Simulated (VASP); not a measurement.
# Ba2Bi3 (Immm) in VASP: single point with r2SCAN

Aim: the single point of Ba2Bi3 with r2SCAN.

Program: VASP 6.6.1. These are calculated values, not measurements. Logs are shortened: lines on timing, memory, paths and dates and some standing lists are left out, and cuts for length are marked.

## (1) The cell of the first run

Symmetry: Immm, No. 71, orthorhombic system. The conventional cell has a = 4.669 Å, b = 7.666 Å, c = 9.825 Å, α = 90.00°, β = 90.00°, γ = 90.00°. Bi (site symmetry mmm) has 6 Bi at 3.25 to 4.67 Å and 8 Ba at 3.59 to 4.41 Å within 4.7 Å. Within 4.1 Å of Bi (site symmetry m2m) lie 3 Bi at 3.15 to 3.25 Å and 6 Ba at 3.54 to 3.56 Å. Within 4.7 Å of Ba (site symmetry mm2) lie 10 Bi at 3.54 to 4.41 Å and 7 Ba at 4.36 to 4.67 Å.

## (2) Single point, r2SCAN

Contents of POSCAR:

```
Ba2Bi3
1.0
   -2.3343427676      3.8330191301      4.9126717005
    4.6686860266      0.0000000000     -0.0000002335
    2.3343427676      3.8330191301     -4.9126717005
Bi Ba
3 2
Direct
    0.0000000000      0.0000000000      0.0000000000
    0.7053411384      0.5000000000      0.7053411384
    0.2946588616      0.5000000000      0.2946588616
    0.7219651914      0.2219651914      0.2780348086
    0.2780348086      0.7780348086      0.7219651914
```

Contents of INCAR.step1:

```
SYSTEM = Ba2Bi3
  ALGO = Normal
  EDIFF = 1E-4
  ENCUT = 520
  GGA = PE
  ISMEAR = -1
  LASPH = .TRUE.
  LCHARG = .FALSE.
  LREAL = .FALSE.
  LWAVE = .TRUE.
  NBANDS = 40
  NELM = 100
  PREC = Accurate
  SIGMA = 0.1
```

Contents of INCAR.step2:

```
SYSTEM = Ba2Bi3
  ALGO = Normal
  EDIFF = 1E-6
  ENCUT = 520
  ISIF = 2
  ISMEAR = -1
  ISTART = 1
  LASPH = .TRUE.
  LCHARG = .FALSE.
  LMIXTAU = .TRUE.
  LREAL = .FALSE.
  LWAVE = .FALSE.
  METAGGA = R2SCAN
  NBANDS = 40
  NELM = 100
  PREC = Accurate
  SIGMA = 0.1
```

Contents of KPOINTS:

```
k-points
0
G
  6 6 6
  0 0 0
```

Potentials or basis: VASP PAW PBE potentials, release 64 (Bi_d, Ba_sv).

Launch:

```
$ cat potpaw_PBE.64/Bi_d/POTCAR potpaw_PBE.64/Ba_sv/POTCAR > POTCAR
$ cp INCAR.step1 INCAR
$ mpirun -np 1 vasp_std > vasp.out
$ cp INCAR.step2 INCAR
$ mpirun -np 1 vasp_std > vasp.out
```

OUTCAR:

```text
SYSTEM = Ba2Bi3
   EDIFF = 1E-6
   ENCUT = 520
   ISIF = 2
   ISMEAR = -1
   ISTART = 1
   LASPH = .TRUE.
   LREAL = .FALSE.
   METAGGA = R2SCAN
   NELM = 100
   PREC = Accurate

 ion  position               nearest neighbor table
   1  0.000  0.000  0.000-   2 3.25   3 3.25   2 3.25   3 3.25   5 3.59   4 3.59   5 3.59   4 3.59

   2  0.705  0.500  0.705-   3 3.15   1 3.25   1 3.25   5 3.54   4 3.54   4 3.56   5 3.56   4 3.56
                             5 3.56
   3  0.295  0.500  0.295-   2 3.15   1 3.25   1 3.25   4 3.54   5 3.54   5 3.56   4 3.56   5 3.56
                             4 3.56
   4  0.722  0.222  0.278-   3 3.54   2 3.54   2 3.56   3 3.56   2 3.56   3 3.56   1 3.59   1 3.59
                             5 4.36   5 4.52   5 4.52   5 4.52   5 4.52
   5  0.278  0.778  0.722-   2 3.54   3 3.54   2 3.56   3 3.56   3 3.56   2 3.56   1 3.59   1 3.59
                             4 4.36   4 4.52   4 4.52   4 4.52   4 4.52

  LATTYP: Found a body centered orthorhombic cell.
 ALAT       =     4.6686860266
 B/A-ratio  =     1.6420119529
 C/A-ratio  =     2.1045200109

  Lattice vectors:

 A1 = (  -2.3343427676,   3.8330191301,   4.9126717005)
 A2 = (   2.3343432590,  -3.8330191301,   4.9126714670)
 A3 = (   2.3343427676,   3.8330191301,  -4.9126717005)

Analysis of symmetry for initial positions (statically):
=====================================================================
 Subroutine PRICEL returns:
 Original cell was already a primitive cell.

 Routine SETGRP: Setting up the symmetry group for a
 body centered orthorhombic supercell.

 Subroutine GETGRP returns: Found  8 space group operations
 (whereof  8 operations were pure point group operations)
 out of a pool of  8 trial point group operations.

The static configuration has the point symmetry D_2h.

Analysis of symmetry for dynamics (positions and initial velocities):
=====================================================================
 Subroutine PRICEL returns:
 Original cell was already a primitive cell.

 Routine SETGRP: Setting up the symmetry group for a
 body centered orthorhombic supercell.

 Subroutine GETGRP returns: Found  8 space group operations
 (whereof  8 operations were pure point group operations)
 out of a pool of  8 trial point group operations.

The dynamic configuration has the point symmetry D_2h.

 Subroutine INISYM returns: Found  8 space group operations
 (whereof  8 operations are pure point group operations),
 and found     1 'primitive' translations

[... 102 lines left out ...]
   EDIFFG = 0.1E-04   stopping-criterion for IOM
   NSW    =      0    number of steps for IOM
   IBRION =     -1    ionic relax: 0-MD 1-quasi-New 2-CG
   NFREE  =      0    steps in history (QN), initial steepest desc. (CG)
   ISIF   =      2    stress and relaxation
   ISYM   =      2    0-nonsym 1-usesym 2-fastsym
   POTIM  = 0.5000    time-step for ionic-motion
   TEBEG  =    0.0;   TEEND  =   0.0 temperature during run
   PSTRESS=    0.0 pullay stress
   NELECT =      65.0000    total number of electrons
   NUPDOWN=      -1.0000    fix difference up-down
   EMIN   =  10.00;   EMAX   =-10.00  energy-range for DOS
   EFERMI =   0.00;   METHOD = LEGACY
   ISMEAR =    -1;   SIGMA  =   0.10  broadening in eV -4-tet -1-fermi 0-gaus
   EFERMI_NEDOS =   21; number of points for ismear=-14 and -15
   IALGO  =     38    algorithm
   IMIX   =      4    mixing-type and parameters
     AMIX     =   0.40;   BMIX     =  1.00
     AMIX_MAG =   1.60;   BMIX_MAG =  1.00
  volume/ion in A,a.u.               =      35.17       237.31
  Fermi-wavevector in a.u.,A,eV,Ry     =   1.174947  2.220327 18.782838  1.380500
  Thomas-Fermi vector in A             =   2.311335
   LORBIT       =      0    0 simple, 1 ext, 2 COOP (PROOUT), +10 PAW based schemes
   METAGGA = R2SCAN    functional components
   LHFCALC =     F    Hartree Fock is set to
   AEXX    =    0.0000 exact exchange contribution
   IVDW    =     0    specifies the selected vdW correction
   LEPSILON=     F    determine dielectric tensor
   LRPA    =     F    only Hartree local field effects (RPA)
 non-spin polarized calculation
  energy-cutoff  :      520.00
  volume of cell :      175.83
 maximum number of plane-waves:      4772
 NGX is ok and might be reduce to    50
   NGX = 25   NGY = 17   NGZ = 25

 number of electron      64.9999999 magnetization

 Free energy of the ion-electron system (eV)
  ---------------------------------------------------
  ext. energy  EPLUGINS =         0.00000000
  ---------------------------------------------------
  free energy    TOTEN  =      -232.64300567 eV

  energy without entropy =     -232.58023844  energy(sigma->0) =     -232.61162205

 E-fermi :   5.4766     XC(G=0): -10.1024

 val. band max:        5.4646666161   @ k =   0.5000   0.0000   0.5000
 cond. band min:       5.4974321375   @ k =   0.5000  -0.0000   0.3333
 fundamental gap:      0.0327655214
 Fermi energy:         5.4765874449

 k-point     1 :       0.0000    0.0000    0.0000
  band No.  band energies     occupation
      1     -23.5093      2.00000
      2     -23.4699      2.00000
      3     -17.9094      2.00000
      4     -17.8603      2.00000
      5     -17.6933      2.00000
      6     -17.6769      2.00000
[... 1021 lines left out ...]
     39       8.9169      0.00000
     40       9.6348      0.00000

 [... further k-points ...]

------------------------ aborting loop because EDIFF is reached ----------------------------------------

  FORCE on cell =-STRESS in cart. coord.  units (eV):
  Direction    XX          YY          ZZ          XY          YZ          ZX
  --------------------------------------------------------------------------------------
  -------------------------------------------------------------------------------------
  Total        5.8238097      5.7941366      5.8955414      0.0000000      0.0000000      0.0000000
  in kB       53.0682017     52.7978129     53.7218415      0.0000000      0.0000000      0.0000000
  external PRESSURE =      53.1959520 kB  Pullay stress =       0.0000000 kB

 VOLUME and BASIS-vectors are now :
 -----------------------------------------------------------------------------
  energy-cutoff  :      520.00
  volume of cell :      175.83
      direct lattice vectors                 reciprocal lattice vectors
    -2.334342768  3.833019130  4.912671700     0.000000005  0.130445475  0.101777616
     4.668686027  0.000000000 -0.000000233     0.214193034  0.000000000  0.101777605
     2.334342768  3.833019130 -4.912671700    -0.000000005  0.130445475 -0.101777616

 POSITION                                       TOTAL-FORCE (eV/Angst)
 -----------------------------------------------------------------------------------
      0.00000      0.00000      0.00000         0.000000      0.000000      0.000000
      2.33434      5.40717     -0.00000         0.000000     -0.000290      0.000000
      2.33434      2.25887     -0.00000         0.000000      0.000290      0.000000
      0.00000      3.83302      2.18088        -0.000000      0.000000     -0.008032
      4.66869      3.83302     -2.18088         0.000000      0.000000      0.008032
 -----------------------------------------------------------------------------------
    total drift:                               -0.000000      0.000000     -0.000000

  FREE ENERGIE OF THE ION-ELECTRON SYSTEM (eV)
  ---------------------------------------------------
  free  energy   TOTEN  =      -232.6430056691 eV

  energy  without entropy=     -232.5802384382  energy(sigma->0) =     -232.61162205
```

OSZICAR.step1:

```text
N       E                     dE             d eps       ncg     rms          rms(c)
DAV:   1     0.758499479513E+03    0.75850E+03   -0.31124E+04  3680   0.173E+03
DAV:   2     0.745898475626E+02   -0.68391E+03   -0.66321E+03  3784   0.485E+02
DAV:   3    -0.139956358099E+02   -0.88585E+02   -0.85759E+02  4752   0.192E+02
DAV:   4    -0.188843414971E+02   -0.48887E+01   -0.48440E+01  5160   0.424E+01
DAV:   5    -0.191313780987E+02   -0.24704E+00   -0.24693E+00  5416   0.815E+00    0.551E+00
DAV:   6    -0.190086665178E+02    0.12271E+00   -0.23535E-01  4928   0.544E+00    0.311E+00
DAV:   7    -0.189961456642E+02    0.12521E-01   -0.19603E-01  4336   0.395E+00    0.653E-01
DAV:   8    -0.189981596037E+02   -0.20139E-02   -0.36705E-02  4352   0.207E+00    0.188E-01
DAV:   9    -0.189989436174E+02   -0.78401E-03   -0.41975E-03  5144   0.595E-01    0.795E-02
DAV:  10    -0.189991112458E+02   -0.16763E-03   -0.81291E-04  4720   0.224E-01    0.182E-02
DAV:  11    -0.189991148126E+02   -0.35668E-05   -0.58887E-05  2792   0.790E-02
   1 F= -.18999115E+02 E0= -.18964951E+02  d E =-.683280E-01
```

It took 11 min on 1 thread of AMD EPYC 9R45 (Zen 5), shared host; peak memory 0.46 GiB.

What came out:

* Free energy: -232.6430 eV
* Pressure: 5.3 GPa
* Largest force: 0.008 eV/Å
* Band gap on the k mesh: zero (an odd number of electrons rules out a gap without spin polarisation)

Forces on the atoms (eV/Å):
```
Bi   0.000  0.000  0.000
Bi   0.000  0.000  0.000
Bi   0.000  0.000  0.000
Ba   0.000  0.000 -0.008
Ba   0.000  0.000  0.008
```

Levels at points of the mesh, in eV from the Fermi level:
```
           k point  band 30  band 31  band 32  band 33  band 34  band 35
(0.00, 0.00, 0.00)    -1.81    -0.97    -0.89    -0.76     0.41     1.58
(0.50, 0.00, 0.00)    -2.39    -1.36    -0.22     0.44     1.04     1.78
(0.00, 0.50, 0.00)    -1.79    -1.48    -1.46     1.22     1.90     2.37
(0.50, 0.50, 0.00)    -1.92    -1.71    -1.57    -0.83     1.10     2.64
(0.50, 0.00, 0.50)    -1.46    -0.81    -0.01     0.19     0.22     1.17
```

Caveat: the cell stands under pressure; the PAW data sets were made with another functional, which shifts forces and pressure a little; spin-orbit coupling is left out, which moves the levels of the heavy elements.
